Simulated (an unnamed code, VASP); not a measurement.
# SiO2 (Stishovite) in two plane-wave programs

One calculation is typed for both programs; each brings its own data sets. How far apart do they land? The cell is taken from a series of runs on this material, whose earlier steps may have relaxed, scaled, displaced or heated it; both programs get it as it stands.

Program: the unnamed code. Level of theory: plane waves, with VASP 6.6.1 beside it; PBEsol. Results are calculated unless marked as measured.

## Step 1: The structure

The structure is tetragonal, space group P4_2/mnm (No. 136). The conventional cell has a = 4.194 Å, b = 4.194 Å, c = 2.678 Å, α = 90.00°, β = 90.00°, γ = 90.00°. Si has 6 O at 1.77 to 1.82 Å nearest. Nearest to O lie 3 Si at 1.77 to 1.82 Å. Farther neighbours and most contacts between anions are not listed.

Coordinates:

```xyz
6
Lattice="4.1945 0.0000 0.0000 0.0000 4.1945 0.0000 0.0000 0.0000 2.6783" Properties=species:S:1:pos:R:3 pbc="T T T"
Si    0.0000    0.0000    0.0000
Si    2.0972    2.0972    1.3391
O     1.2837    1.2837    0.0000
O     0.8135    3.3810    1.3391
O     2.9107    2.9107    0.0000
O     3.3810    0.8135    1.3391
```

## Step 2: VASP: zone-centre phonons, PBEsol

Second derivatives magnify differences that forces hide, and they need a tight electronic threshold.

Lines of VASP's logs that name or quote its potential files are left out.

INCAR

```
SYSTEM = SiO2
PREC = Accurate
ENCUT = 600
EDIFF = 1E-08
NELM = 120
ISMEAR = 0
SIGMA = 0.01
LREAL = .FALSE.
ALGO = Normal
GGA = PS
NBANDS = 22
LORBIT = 11
LWAVE = .FALSE.
LCHARG = .FALSE.
ISIF = 2
IBRION = 8
LEPSILON = .TRUE.
LASPH = .TRUE.
GGA_COMPAT = .FALSE.
EFERMI = MIDGAP
KPAR = 2
```

POSCAR

```
SiO2
1.0
    4.1944757991      0.0000000000      0.0000000000
    0.0000000000      4.1944757991      0.0000000000
    0.0000000000      0.0000000000      2.6782501053
Si O
2 4
Direct
    0.0000000000      0.0000000000      0.0000000000
    0.5000000000      0.5000000000      0.5000000000
    0.3060523968      0.3060523968      0.0000000000
    0.1939476032      0.8060523968      0.5000000000
    0.6939476032      0.6939476032      0.0000000000
    0.8060523968      0.1939476032      0.5000000000
```

KPOINTS

```
Automatic mesh
0
Gamma
6 6 8
0 0 0
```

Potentials, in the order of the species: Si and O (PBE family, release 64).

Launch:

```console
$ mpirun -np 2 vasp_std
```

Numbers of over 12 decimals in the logs are rounded to 6 here.

Log:

```text
[banner, memory and clock lines left out]
running    2 mpi-ranks, on    1 nodes
 distrk:  each k-point on    1 cores,    2 groups
 distr:  one band on    1 cores,    1 groups

 POSCAR found type information on POSCAR SiO
 POSCAR found :  2 types and       6 ions
|                                                                             |
|               ----> ADVICE to this user running VASP <----                  |
|                                                                             |
|     You enforced a specific xc type in the INCAR file but a different       |
|     [... a line on the potential file left out ...]
|     I HOPE YOU KNOW WHAT YOU ARE DOING!                                     |
|                                                                             |

 LDA part: xc-table for (Slater+PW92), standard interpolation
 POSCAR, INCAR and KPOINTS ok, starting setup
 FFT: planning ... GRIDC
 FFT: planning ... GRID_SOFT
 FFT: planning ... GRID
 WAVECAR not read
 entering main loop
       N       E                     dE             d eps       ncg     rms          rms(c)
DAV:   1     0.167182760297E+03    0.16718E+03   -0.19536E+04  2208   0.157E+03
DAV:   2    -0.453110237511E+02   -0.21249E+03   -0.20077E+03  2922   0.322E+02
DAV:   3    -0.531273700398E+02   -0.78163E+01   -0.77803E+01  2794   0.619E+01
DAV:   4    -0.531849215579E+02   -0.57552E-01   -0.57522E-01  2698   0.612E+00
DAV:   5    -0.531854614329E+02   -0.53987E-03   -0.53982E-03  2740   0.564E-01    0.169E+01
DAV:   6    -0.490343836608E+02    0.41511E+01   -0.14385E+01  2602   0.257E+01    0.800E+00
DAV:   7    -0.490074429534E+02    0.26941E-01   -0.48527E-01  2596   0.456E+00    0.297E+00
DAV:   8    -0.489979272008E+02    0.95158E-02   -0.17902E-02  2644   0.132E+00    0.993E-01
DAV:   9    -0.489980819247E+02   -0.15472E-03   -0.46738E-03  2650   0.677E-01    0.262E-01
DAV:  10    -0.489981862002E+02   -0.10428E-03   -0.39051E-04  2674   0.159E-01    0.401E-02
DAV:  11    -0.489981634863E+02    0.22714E-04   -0.87836E-05  2734   0.693E-02    0.815E-03
DAV:  12    -0.489981636513E+02   -0.16501E-06   -0.61052E-06  2638   0.179E-02    0.343E-03
DAV:  13    -0.489981636248E+02    0.26503E-07   -0.77414E-07  2686   0.664E-03    0.305E-03
DAV:  14    -0.489981636339E+02   -0.90831E-08   -0.18940E-08  1972   0.109E-03
   1 F= -.48998164E+02 E0= -.48998164E+02  d E =0.000000E+00
 Linear response reoptimize wavefunctions to high precision
DAV:   1    -0.489981636415E+02   -0.75829E-08   -0.33247E-09  1832   0.492E-04
DAV:   2    -0.489981636415E+02   -0.86402E-11   -0.61548E-10  1610   0.195E-04
 Linear response G [H, r] |phi>, progress :
  Direction:   1
       N       E                     dE             d eps       ncg     rms
RMM:   1    -0.140126000657E+03   -0.14013E+03    0.17091E+00  5045   0.994E+01
RMM:   2    -0.116702578778E+03    0.23423E+02   -0.93162E+00  3668   0.217E+01
RMM:   3    -0.116757325639E+03   -0.54747E-01   -0.10959E-01  3820   0.208E+00
RMM:   4    -0.116758702498E+03   -0.13769E-02   -0.40600E-03  4027   0.256E-01
RMM:   5    -0.116758723161E+03   -0.20663E-04   -0.23206E-03  4045   0.368E-02
RMM:   6    -0.116758743602E+03   -0.20440E-04   -0.24694E-03  4098   0.721E-03
RMM:   7    -0.116758742810E+03    0.79115E-06   -0.24597E-03  4058   0.338E-03
RMM:   8    -0.116758743004E+03   -0.19397E-06   -0.24580E-03  3269   0.285E-03
RMM:   9    -0.116758743242E+03   -0.23811E-06   -0.24331E-03  2745   0.279E-03
RMM:  10    -0.116758737433E+03    0.58096E-05   -0.21786E-03  2619   0.279E-03
RMM:  11    -0.116758738183E+03   -0.75064E-06   -0.32818E-03  2628   0.281E-03
 Linear response G [H, r] |phi>, progress :
  Direction:   2
       N       E                     dE             d eps       ncg     rms
RMM:   1    -0.139257557941E+03   -0.13926E+03    0.47262E+01  5024   0.100E+02
RMM:   2    -0.113574695943E+03    0.25683E+02   -0.10484E+01  3705   0.231E+01
RMM:   3    -0.113646104359E+03   -0.71408E-01   -0.11391E-01  3841   0.218E+00
RMM:   4    -0.113647756806E+03   -0.16524E-02   -0.84410E-04  4041   0.280E-01
RMM:   5    -0.113647790602E+03   -0.33796E-04    0.10352E-03  4076   0.388E-02
RMM:   6    -0.113647779818E+03    0.10784E-04    0.12015E-03  4115   0.751E-03
RMM:   7    -0.113647780789E+03   -0.97059E-06    0.11934E-03  4072   0.349E-03
RMM:   8    -0.113647780449E+03    0.33949E-06    0.11996E-03  3310   0.294E-03
RMM:   9    -0.113647779721E+03    0.72850E-06    0.12275E-03  2754   0.288E-03
RMM:  10    -0.113647798114E+03   -0.18393E-04    0.12150E-03  2617   0.289E-03
RMM:  11    -0.113647774554E+03    0.23560E-04    0.58112E-04  2634   0.290E-03
 Linear response G [H, r] |phi>, progress :
  Direction:   3
       N       E                     dE             d eps       ncg     rms
RMM:   1    -0.133543146898E+03   -0.13354E+03    0.42373E+01  4802   0.959E+01
[...]
RMM:   1    -0.321626637150E+00   -0.32163E+00   -0.88527E-01  6488   0.289E+00
RMM:   2    -0.324508910127E+00   -0.28823E-02   -0.59344E-03  5961   0.431E-01    0.101E+00
RMM:   3    -0.319419138361E+00    0.50898E-02   -0.90069E-03  6146   0.566E-01    0.585E-01
RMM:   4    -0.328637114080E+00   -0.92180E-02   -0.31776E-03  6249   0.396E-01    0.150E-01
RMM:   5    -0.334460830773E+00   -0.58237E-02   -0.31912E-04  6301   0.124E-01    0.298E-02
[...]
RMM:   7    -0.360036702714E+00   -0.72236E-04   -0.32929E-07  3962   0.389E-03    0.315E-04
RMM:   8    -0.360046770204E+00   -0.10067E-04    0.11166E-07  4043   0.540E-04    0.150E-04
RMM:   9    -0.360047151704E+00   -0.38150E-06   -0.13783E-08  3373   0.287E-04    0.205E-05
RMM:  10    -0.360047091092E+00    0.60612E-07   -0.21092E-08  2078   0.152E-04    0.105E-05
RMM:  11    -0.360047081537E+00    0.95543E-08   -0.29487E-08  1995   0.151E-04    0.179E-06
 change of polarisation eV/A/(eV/A) component  3 :    -0.057    -0.045     0.671
 dielectric tensor                  component  3 :    -0.219    -0.174     3.577
 Linear response DOF=           4
 Linear response progress:
  Degree of freedom:   1/  4
       N       E                     dE             d eps       ncg     rms          rms(c)
RMM:   1    -0.314435166076E-01   -0.31444E-01    0.11609E-01 12908   0.185E+00
RMM:   2    -0.230456853157E-01    0.83978E-02   -0.48242E-03  7582   0.486E-01    0.154E-01
RMM:   3    -0.222660286653E-01    0.77966E-03   -0.67991E-04  7789   0.112E-01    0.987E-02
RMM:   4    -0.217850222225E-01    0.48101E-03   -0.43320E-04  7773   0.122E-01    0.224E-02
RMM:   5    -0.217393853181E-01    0.45637E-04   -0.34964E-05  7902   0.300E-02    0.754E-03
RMM:   6    -0.217347361693E-01    0.46491E-05    0.15036E-05  7677   0.976E-03    0.130E-03
RMM:   7    -0.217372181815E-01   -0.24820E-05    0.43486E-06  7968   0.197E-03    0.641E-04
RMM:   8    -0.217394071965E-01   -0.21890E-05    0.77491E-07  7798   0.763E-04    0.109E-04
RMM:   9    -0.217396335222E-01   -0.22633E-06    0.18429E-07  8007   0.167E-04    0.439E-05
RMM:  10    -0.217397026316E-01   -0.69109E-07    0.55125E-08  7968   0.762E-05    0.135E-05
RMM:  11    -0.217396562166E-01    0.46415E-07    0.50646E-07  8117   0.372E-05    0.338E-06
RMM:  12    -0.217396679392E-01   -0.11723E-07    0.18419E-08  7974   0.310E-05    0.801E-07
RMM:  13    -0.217396582541E-01    0.96851E-08    0.11071E-07  6542   0.279E-05    0.319E-07
RMM:  14    -0.217396580179E-01    0.23620E-09    0.11845E-07  5711   0.274E-05    0.727E-08
 first order change of Fermi-energy   0.12673E-04
 force on displaced ion       1 direction 1 : -31.118   8.459   0.000
 Born effective charge ion    1 direction 1 :   3.797   0.379   0.000
 Linear response progress:
  Degree of freedom:   2/  4
       N       E                     dE             d eps       ncg     rms          rms(c)
RMM:   1    -0.180485887155E-01   -0.18049E-01    0.37361E-02  6419   0.123E+00
RMM:   2    -0.157519330754E-01    0.22967E-02   -0.12250E-03  4791   0.225E-01    0.183E-01
RMM:   3    -0.156766544241E-01    0.75279E-04   -0.14041E-04  4894   0.628E-02    0.108E-01
RMM:   4    -0.157561271798E-01   -0.79473E-04   -0.18444E-04  4781   0.707E-02    0.794E-03
RMM:   5    -0.157218914412E-01    0.34236E-04   -0.87052E-06  4876   0.118E-02    0.184E-03
RMM:   6    -0.157194024355E-01    0.24890E-05   -0.10687E-06  4997   0.147E-03    0.718E-04
RMM:   7    -0.157170610499E-01    0.23414E-05   -0.33309E-07  5027   0.607E-04    0.148E-04
RMM:   8    -0.157167808910E-01    0.28016E-06   -0.26380E-08  4965   0.125E-04    0.454E-05
RMM:   9    -0.157169012742E-01   -0.12038E-06    0.21261E-09  5100   0.541E-05    0.350E-06
RMM:  10    -0.157168982885E-01    0.29857E-08    0.29957E-09  4975   0.274E-05    0.168E-06
 first order change of Fermi-energy   0.26527E-05
 force on displaced ion       1 direction 3 :  -0.000   0.000 -23.399
 Born effective charge ion    1 direction 3 :   0.000   0.000   4.042
 Linear response progress:
  Degree of freedom:   3/  4
       N       E                     dE             d eps       ncg     rms          rms(c)
RMM:   1    -0.380940578893E+00   -0.38094E+00    0.32327E-01  8271   0.382E+00
RMM:   2    -0.373495673122E+00    0.74449E-02   -0.89472E-03  7540   0.592E-01    0.224E-01
RMM:   3    -0.374640600305E+00   -0.11449E-02   -0.12656E-03  7042   0.209E-01    0.122E-01
RMM:   4    -0.376488893995E+00   -0.18483E-02   -0.94604E-04  7318   0.166E-01    0.340E-02
RMM:   5    -0.376630220502E+00   -0.14133E-03   -0.33540E-05  7845   0.347E-02    0.107E-02
RMM:   6    -0.376680120506E+00   -0.49900E-04   -0.38433E-07  8017   0.599E-03    0.264E-03
RMM:   7    -0.376685535060E+00   -0.54146E-05    0.58118E-07  7989   0.247E-03    0.530E-04
RMM:   8    -0.376680477602E+00    0.50575E-05    0.85217E-08  8033   0.924E-04    0.244E-04
RMM:   9    -0.376682452955E+00   -0.19754E-05    0.24591E-07  8085   0.317E-04    0.776E-05
RMM:  10    -0.376682119881E+00    0.33307E-06    0.20547E-07  8045   0.190E-04    0.121E-05
RMM:  11    -0.376682170541E+00   -0.50660E-07    0.22642E-07  8151   0.103E-04    0.419E-06
RMM:  12    -0.376682169335E+00    0.12061E-08    0.55668E-08  8160   0.954E-05    0.141E-06
 first order change of Fermi-energy   0.16110E+00
 force on displaced ion       3 direction 1 : -21.800 -10.425   0.000
 Born effective charge ion    3 direction 1 :  -1.898  -0.571   0.000
 Linear response progress:
  Degree of freedom:   4/  4
       N       E                     dE             d eps       ncg     rms          rms(c)
RMM:   1    -0.357441741208E+00   -0.35744E+00    0.36663E-01  7195   0.384E+00
RMM:   2    -0.351655489859E+00    0.57863E-02   -0.77805E-03  6492   0.549E-01    0.222E-01
RMM:   3    -0.353045819958E+00   -0.13903E-02   -0.80753E-04  5830   0.180E-01    0.120E-01
RMM:   4    -0.355332690197E+00   -0.22869E-02   -0.81097E-04  5949   0.176E-01    0.231E-02
RMM:   5    -0.355228594624E+00    0.10410E-03   -0.26113E-05  6746   0.370E-02    0.272E-03
RMM:   6    -0.355280821539E+00   -0.52227E-04   -0.11058E-06  7059   0.575E-03    0.108E-03
RMM:   7    -0.355271081348E+00    0.97402E-05   -0.95034E-08  7022   0.142E-03    0.165E-04
RMM:   8    -0.355272196619E+00   -0.11153E-05    0.26826E-08  7116   0.260E-04    0.742E-05
RMM:   9    -0.355272499771E+00   -0.30315E-06    0.26830E-08  7183   0.134E-04    0.773E-06
RMM:  10    -0.355272642084E+00   -0.14231E-06    0.33873E-08  6863   0.911E-05    0.515E-06
RMM:  11    -0.355272625597E+00    0.16487E-07    0.31731E-08  6815   0.844E-05    0.741E-07
RMM:  12    -0.355272627378E+00   -0.17804E-08    0.12266E-07  5489   0.822E-05    0.197E-07
RMM:  13    -0.355272627736E+00   -0.35869E-09    0.62696E-08  5401   0.823E-05    0.672E-08
 first order change of Fermi-energy   0.34649E-03
 force on displaced ion       3 direction 3 :   0.004   0.004 -19.782
 Born effective charge ion    3 direction 3 :   0.000   0.000  -2.021
 Born effective charges drift removed
 Linear response finished
```

Hardware: 2 MPI ranks of Intel Xeon 6975P-C (Granite Rapids), shared host.

[end of part 1 of 3]

[Lines on the potential files, build, host, timing and source positions are cut from VASP's logs without a mark.]

[Logs are printed without paths, hosts, clocks, repeated set-up lines and the standing remarks that a program may print on its own settings, such as how far it seeks lower states.]

[Hosts, paths, dates, database ids (printed as entryN), source tags and the programs' standing remarks are cut or masked in the printed files.]

[VASP runs that did not converge can be left out without a line of their own.]
